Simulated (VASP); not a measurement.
The system is BaSr3.

```xyz
4
Lattice="0.0000 4.8750 4.8750 4.8750 0.0000 4.8750 4.8750 4.8750 0.0000" Properties=species:S:1:pos:R:3 pbc="T T T"
Ba    0.0000    0.0000    0.0000
Sr    2.4375    2.4375    2.4375
Sr    7.3125    7.3125    7.3125
Sr    4.8750    4.8750    4.8750
```

* Program: VASP 6.6.1
* Task: relaxation of volume and atoms at fixed shape
* Functional: PBEsol
* Potentials or basis: VASP PAW PBE potentials, release 64 (Ba_sv, Sr_sv)
* Cutoff: 600 eV
* k mesh: 4 × 4 × 4
* Occupations: fermi-dirac, width 0.1 eV
* Spin: no spin polarisation

At the start: pressure -0.9 GPa; volume 57.93 Å³/atom.

How do energy, volume and symmetry change on relaxing?

Over 3 steps the energy falls by 15.0 meV/atom and the volume is 53.17 Å³/atom (-8.2 %); space group Fm-3m (No. 225, to 0.1 Å) before and after.

Step by step:
```
step  energy change (eV)  largest force (eV/Å)  pressure (GPa)  volume (Å³)
   1              0.0000                0.0000           -0.91       231.72
   2             -0.0471                0.0000           -0.46       220.83
   3             -0.0599                0.0000           -0.04       212.68
```

Final structure:
```
Ba Sr
1.0
     0.00000    4.73769    4.73769
     4.73769    0.00000    4.73769
     4.73769    4.73769    0.00000
Ba Sr
1 3
Direct
  0.00000 0.00000 0.00000
  0.25000 0.25000 0.25000
  0.75000 0.75000 0.75000
  0.50000 0.50000 0.50000
```

Caveat: the PAW data sets were made with another functional, which shifts forces and pressure a little.

The PBEsol cell relaxation behind this (4 atoms in its input) needed 3.6 min (wall time) on one MPI rank of virtual AMD Turin. Command: `mpirun -np 1 vasp_std > vasp.out`. The host was shared with other jobs, which can slow a run.
